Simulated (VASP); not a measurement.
# TaCo (Pm-3m) in VASP: a series of runs, part 2 of 2

VASP 6.6.1. The steps go on from the part before.

## (3) Single point, PBEsol, collinear spin, ferromagnetic start

File INCAR:

```
PREC = Accurate
ENCUT = 460
EDIFF = 1E-6
ISMEAR = 1
SIGMA = 0.4
LREAL = False
LASPH = True
NELM = 100
ALGO = Normal
ISIF = 2
LWAVE = False
LCHARG = False
ISPIN = 2
MAGMOM = 0 2
LORBIT = 11
LMAXMIX = 4
GGA = PS
NBANDS = 18
ADDGRID = False
```

File KPOINTS:

```
Automatic mesh
0
Gamma
  9 9 9
```

File POSCAR:

```
TaCo
1.0
    3.0683990000      0.0000000000      0.0000000000
    0.0000000000      3.0683990000      0.0000000000
    0.0000000000      0.0000000000      3.0683990000
Ta Co
1 1
Direct
    0.0302610000      0.0043770000     -0.0079990000
    0.4664700000      0.4627680000      0.5181730000
```

Potentials or basis: VASP PAW PBE potentials, release 64 (Ta, Co).

The run is started by

```bash
> cat potpaw_PBE.64/Ta/POTCAR potpaw_PBE.64/Co/POTCAR > POTCAR
> mpirun -np 1 vasp_std > vasp.out
```

OUTCAR:

```text
PREC = Accurate
   ENCUT = 460
   EDIFF = 1E-6
   ISMEAR = 1
   LREAL = False
   LASPH = True
   NELM = 100
   ISIF = 2
   ISPIN = 2
   LORBIT = 11
   GGA = PS

 Found    365 irreducible k-points:

 Following reciprocal coordinates:
            Coordinates               Weight
  0.000000  0.000000  0.000000      1.000000
  0.111111  0.000000  0.000000      2.000000
  0.000000  0.111111  0.000000      2.000000
  0.000000  0.000000  0.111111      2.000000
  0.222222  0.000000  0.000000      2.000000
  0.000000  0.222222  0.000000      2.000000
   k-points           NKPTS =    365   k-points in BZ     NKDIM =    365   number of bands    NBANDS=     18
   number of dos      NEDOS =    301   number of ions     NIONS =      2
   total plane-waves  NPLWV =  13824
   dimension x,y,z NGX =    24 NGY =   24 NGZ =   24
   dimension x,y,z NGXF=    48 NGYF=   48 NGZF=   48
   ions per type =               1   1
   NGX,Y,Z   is equivalent  to a cutoff of  13.00, 13.00, 13.00 a.u.
   NGXF,Y,Z  is equivalent  to a cutoff of  26.01, 26.01, 26.01 a.u.
 SYSTEM =  unknown system
   PREC   = accura    normal or accurate (medium, high low for compatibility)
   ISTART =      0    job   : 0-new  1-cont  2-samecut
   ICHARG =      2    charge: 1-file 2-atom 10-const
   ISPIN  =      2    spin polarized calculation?
   LNONCOLLINEAR =      F non collinear calculations
   LSORBIT =      F    spin-orbit coupling
   LASPH  =      T    aspherical Exc in radial PAW
   ENCUT  =  460.0 eV  33.81 Ry    5.81 a.u.   5.37  5.37  5.37*2*pi/ulx,y,z
   NELM   =    100;   NELMIN=  2; NELMDL= -5     # of ELM steps
   EDIFF  = 0.1E-05   stopping-criterion for ELM
   LREAL  =      F    real-space projection
   EDIFFG = 0.1E-04   stopping-criterion for IOM
   NSW    =      0    number of steps for IOM
   IBRION =     -1    ionic relax: 0-MD 1-quasi-New 2-CG
   NFREE  =      0    steps in history (QN), initial steepest desc. (CG)
   ISIF   =      2    stress and relaxation
   ISYM   =      2    0-nonsym 1-usesym 2-fastsym
   POTIM  = 0.5000    time-step for ionic-motion
   TEBEG  =    0.0;   TEEND  =   0.0 temperature during run
   PSTRESS=    0.0 pullay stress
   NELECT =      14.0000    total number of electrons
   NUPDOWN=      -1.0000    fix difference up-down
   EMIN   =  10.00;   EMAX   =-10.00  energy-range for DOS
   EFERMI =   0.00;   METHOD = LEGACY
   ISMEAR =     1;   SIGMA  =   0.40  broadening in eV -4-tet -1-fermi 0-gaus
   EFERMI_NEDOS =   21; number of points for ismear=-14 and -15
   IALGO  =     38    algorithm
   IMIX   =      4    mixing-type and parameters
[... 35 lines left out ...]
 fundamental gap:      0.0019125399
 Fermi energy:         7.8343243129

 spin component 1

 k-point     1 :       0.0000    0.0000    0.0000
  band No.  band energies     occupation
      1      -1.0722      1.00000
      2       3.0032      1.00000
      3       3.1174      1.00000
      4       5.6308      1.00000
      5       5.8445      1.00000
      6       5.8446      1.00000
[... 103 lines left out ...]
      5       5.7828      1.00000
      6       5.9258      1.00000
[... 10 lines left out ...]
     17      24.2179      0.00000
     18      27.6867      0.00000

 [... further k-points ...]

 spin component 2

 k-point     1 :       0.0000    0.0000    0.0000
  band No.  band energies     occupation
      1      -0.9455      1.00000
      2       3.4984      1.00000
      3       3.6577      1.00000
      4       6.1862      1.00000
      5       6.4377      1.00000
      6       6.4469      1.00001
[... 103 lines left out ...]
      5       6.4202      1.00000
      6       6.5368      1.00002
[... 10 lines left out ...]
     17      24.4731      0.00000
     18      27.7783      0.00000

 [... further k-points ...]

------------------------ aborting loop because EDIFF is reached ----------------------------------------

  FORCE on cell =-STRESS in cart. coord.  units (eV):
  Direction    XX          YY          ZZ          XY          YZ          ZX
  --------------------------------------------------------------------------------------
  -------------------------------------------------------------------------------------
  Total       -1.2697882     -1.1044226     -1.0317221      0.1898763     -0.1056368     -0.1318254
  in kB      -70.4216759    -61.2506029    -57.2186777     10.5304223     -5.8585525     -7.3109545
  external PRESSURE =     -62.9636522 kB  Pullay stress =       0.0000000 kB

 VOLUME and BASIS-vectors are now :
 -----------------------------------------------------------------------------
  energy-cutoff  :      460.00
  volume of cell :       28.89
      direct lattice vectors                 reciprocal lattice vectors
     3.068399000  0.000000000  0.000000000     0.325902857  0.000000000  0.000000000
     0.000000000  3.068399000  0.000000000     0.000000000  0.325902857  0.000000000
     0.000000000  0.000000000  3.068399000     0.000000000  0.000000000  0.325902857

 POSITION                                       TOTAL-FORCE (eV/Angst)
 -----------------------------------------------------------------------------------
      0.09285      0.01343      3.04385        -0.711950     -0.505952      0.332245
      1.43132      1.41996      1.58996         0.711950      0.505952     -0.332245
 -----------------------------------------------------------------------------------
    total drift:                                0.000351      0.000181     -0.000087

  FREE ENERGIE OF THE ION-ELECTRON SYSTEM (eV)
  ---------------------------------------------------
  free  energy   TOTEN  =       -20.3983027832 eV

  energy  without entropy=      -20.3669027458  energy(sigma->0) =      -20.38783610

 total charge

# of ion       s       p       d       tot
------------------------------------------
    1        0.693   0.771   3.234   4.698
    2        0.534   0.501   7.351   8.386
--------------------------------------------------
tot          1.227   1.272  10.585  13.084

 magnetization (x)

# of ion       s       p       d       tot
------------------------------------------
    1        0.001  -0.002   0.155   0.155
    2        0.025   0.021   0.862   0.907
--------------------------------------------------
tot          0.026   0.019   1.017   1.062
```

OSZICAR:

```text
N       E                     dE             d eps       ncg     rms          rms(c)
DAV:   1     0.437855554947E+02    0.43786E+02   -0.51150E+03 26384   0.720E+02
DAV:   2    -0.194949396214E+02   -0.63280E+02   -0.54676E+02 27734   0.159E+02
DAV:   3    -0.224979803640E+02   -0.30030E+01   -0.28658E+01 30724   0.381E+01
DAV:   4    -0.225304811552E+02   -0.32501E-01   -0.32452E-01 32396   0.351E+00
[... 10 lines left out ...]
DAV:  15    -0.203982594027E+02   -0.12684E-03   -0.55694E-04 31212   0.269E-01    0.876E-02
DAV:  16    -0.203982929355E+02   -0.33533E-04   -0.15302E-03 32942   0.447E-01    0.542E-02
DAV:  17    -0.203983068728E+02   -0.13937E-04   -0.12331E-04 34868   0.111E-01    0.256E-02
DAV:  18    -0.203983027768E+02    0.40960E-05   -0.10443E-05 25410   0.226E-02    0.560E-03
DAV:  19    -0.203983027832E+02   -0.64107E-08   -0.13620E-06 13596   0.136E-02
   1 F= -.20398303E+02 E0= -.20387836E+02  d E =-.314000E-01  mag=     1.0775
```

The run converged, but some of its settings lie outside the range that counts as converged, so its numbers aren't taken as properties of the crystal.

What came out:

| Property | Result |
| --- | --- |
| Free energy | -20.3983 eV |
| Pressure | -6.3 GPa |
| Largest force | 0.934 eV/Å |
| Band gap on the k mesh | none (metal or under the smearing width) |
| Net moment | 1.08 μB per cell |
| Site moments | Ta +0.15; Co +0.91 μB |
| Valence electrons inside the program's atomic spheres | Ta 4.70; Co 8.39 |

Caveat: the PAW data sets were made with another functional, which shifts forces and pressure a little.

## (4) Single point, PBEsol, collinear spin, ferromagnetic start

Changes to INCAR since step 3:

```diff
@@ -4,3 +4,3 @@
 ISMEAR = 1
-SIGMA = 0.4
+SIGMA = 0.2
 LREAL = False
```

KPOINTS is that of step 3.

File POSCAR:

```
TaCo
1.0
    3.0683990000      0.0000000000      0.0000000000
    0.0000000000      3.0683990000      0.0000000000
    0.0000000000      0.0000000000      3.0683990000
Ta Co
1 1
Direct
    0.0000000000      0.0000000000      0.0000000000
    0.5000000000      0.5000000000      0.5000000000
```

Potentials or basis: VASP PAW PBE potentials, release 64 (Ta, Co).

The run is started by

```bash
> cat potpaw_PBE.64/Ta/POTCAR potpaw_PBE.64/Co/POTCAR > POTCAR
> mpirun -np 1 vasp_std > vasp.out
```

OUTCAR:

```text
PREC = Accurate
   ENCUT = 460
   EDIFF = 1E-6
   ISMEAR = 1
   LREAL = False
   LASPH = True
   NELM = 100
   ISIF = 2
   ISPIN = 2
   LORBIT = 11
   GGA = PS

 Found     35 irreducible k-points:

 Following reciprocal coordinates:
            Coordinates               Weight
  0.000000  0.000000  0.000000      1.000000
  0.111111  0.000000  0.000000      6.000000
  0.222222  0.000000  0.000000      6.000000
  0.333333  0.000000  0.000000      6.000000
  0.444444  0.000000  0.000000      6.000000
  0.111111  0.111111  0.000000     12.000000
   k-points           NKPTS =     35   k-points in BZ     NKDIM =     35   number of bands    NBANDS=     18
   number of dos      NEDOS =    301   number of ions     NIONS =      2
   total plane-waves  NPLWV =  13824
   dimension x,y,z NGX =    24 NGY =   24 NGZ =   24
   dimension x,y,z NGXF=    48 NGYF=   48 NGZF=   48
   ions per type =               1   1
   NGX,Y,Z   is equivalent  to a cutoff of  13.00, 13.00, 13.00 a.u.
   NGXF,Y,Z  is equivalent  to a cutoff of  26.01, 26.01, 26.01 a.u.
 SYSTEM =  unknown system
   PREC   = accura    normal or accurate (medium, high low for compatibility)
[... 321 lines left out ...]
     18      26.3991      0.00000

 [... further k-points ...]

------------------------ aborting loop because EDIFF is reached ----------------------------------------

  FORCE on cell =-STRESS in cart. coord.  units (eV):
  Direction    XX          YY          ZZ          XY          YZ          ZX
  --------------------------------------------------------------------------------------
  -------------------------------------------------------------------------------------
  Total       -1.3605572     -1.3605572     -1.3605572      0.0000000     -0.0000000     -0.0000000
  in kB      -75.4556713    -75.4556713    -75.4556713      0.0000000     -0.0000000     -0.0000000
  external PRESSURE =     -75.4556713 kB  Pullay stress =       0.0000000 kB

 VOLUME and BASIS-vectors are now :
 -----------------------------------------------------------------------------
  energy-cutoff  :      460.00
  volume of cell :       28.89
      direct lattice vectors                 reciprocal lattice vectors
     3.068399000  0.000000000  0.000000000     0.325902857  0.000000000  0.000000000
     0.000000000  3.068399000  0.000000000     0.000000000  0.325902857  0.000000000
     0.000000000  0.000000000  3.068399000     0.000000000  0.000000000  0.325902857

 POSITION                                       TOTAL-FORCE (eV/Angst)
 -----------------------------------------------------------------------------------
      0.00000      0.00000      0.00000         0.000000      0.000000      0.000000
      1.53420      1.53420      1.53420         0.000000      0.000000      0.000000
 -----------------------------------------------------------------------------------
    total drift:                                0.000000      0.000000     -0.000000

  FREE ENERGIE OF THE ION-ELECTRON SYSTEM (eV)
  ---------------------------------------------------
  free  energy   TOTEN  =       -20.5166578255 eV

  energy  without entropy=      -20.5205289405  energy(sigma->0) =      -20.51794820

 total charge

# of ion       s       p       d       tot
------------------------------------------
    1        0.675   0.788   3.201   4.664
    2        0.521   0.509   7.288   8.317
--------------------------------------------------
tot          1.196   1.297  10.489  12.981

 magnetization (x)

# of ion       s       p       d       tot
------------------------------------------
    1        0.001   0.003   0.293   0.297
    2        0.033   0.027   1.334   1.395
--------------------------------------------------
tot          0.034   0.031   1.627   1.692
```

OSZICAR:

```text
N       E                     dE             d eps       ncg     rms          rms(c)
DAV:   1     0.412348008443E+02    0.41235E+02   -0.53097E+03  2560   0.744E+02
DAV:   2    -0.199176905841E+02   -0.61152E+02   -0.52969E+02  2672   0.156E+02
DAV:   3    -0.227039971054E+02   -0.27863E+01   -0.26409E+01  2962   0.365E+01
DAV:   4    -0.227336757501E+02   -0.29679E-01   -0.29630E-01  3078   0.331E+00
[... 10 lines left out ...]
DAV:  15    -0.205166422614E+02    0.17782E-03   -0.12781E-03  3426   0.527E-01    0.697E-02
DAV:  16    -0.205166477112E+02   -0.54498E-05   -0.32394E-04  3698   0.230E-01    0.357E-02
DAV:  17    -0.205166595547E+02   -0.11844E-04   -0.45657E-05  3412   0.880E-02    0.159E-02
DAV:  18    -0.205166576163E+02    0.19385E-05   -0.43610E-06  1666   0.175E-02    0.962E-03
DAV:  19    -0.205166578255E+02   -0.20923E-06   -0.90958E-07  1358   0.145E-02
   1 F= -.20516658E+02 E0= -.20517948E+02  d E =0.387112E-02  mag=     1.7109
```

Hardware: 1 thread of Intel Xeon 6975P-C (Granite Rapids), shared host.

The run converged, but some of its settings lie outside the range that counts as converged, so its numbers aren't taken as properties of the crystal.

Results:

```
Free energy                                           : -20.5167 eV
Pressure                                              : -7.5 GPa
Band gap on the k mesh                                : none (metal or under the smearing width)
Net moment                                            : 1.71 μB per cell
Site moments                                          : Ta +0.30; Co +1.40 μB
Valence electrons inside the program's atomic spheres : Ta 4.66; Co 8.32
```

Caveat: the PAW data sets were made with another functional, which shifts forces and pressure a little.

## (5) Single point, PBEsol, collinear spin, ferromagnetic start

INCAR is that of step 4.

KPOINTS is that of step 4.

File POSCAR:

```
TaCo
1.0
    3.0683990000      0.0000000000      0.0000000000
    0.0000000000      3.0683990000      0.0000000000
    0.0000000000      0.0000000000      3.0683990000
Ta Co
1 1
Direct
    0.0302610000      0.0043770000     -0.0079990000
    0.4664700000      0.4627680000      0.5181730000
```

The run is started by

```bash
> cat potpaw_PBE.64/Ta/POTCAR potpaw_PBE.64/Co/POTCAR > POTCAR
> mpirun -np 1 vasp_std > vasp.out
```

These settings aren't checked as converged: the numbers below hold their error.

What came out:

* Free energy: -20.3856 eV
* Pressure: -7.4 GPa
* Largest force: 0.844 eV/Å
* Band gap on the k mesh: none (metal or under the smearing width)
* Net moment: 0.79 μB per cell
* Site moments: Ta +0.11; Co +0.67 μB
* Valence electrons inside the program's atomic spheres: Ta 4.69; Co 8.40

Caveat: the PAW data sets were made with another functional, which shifts forces and pressure a little.
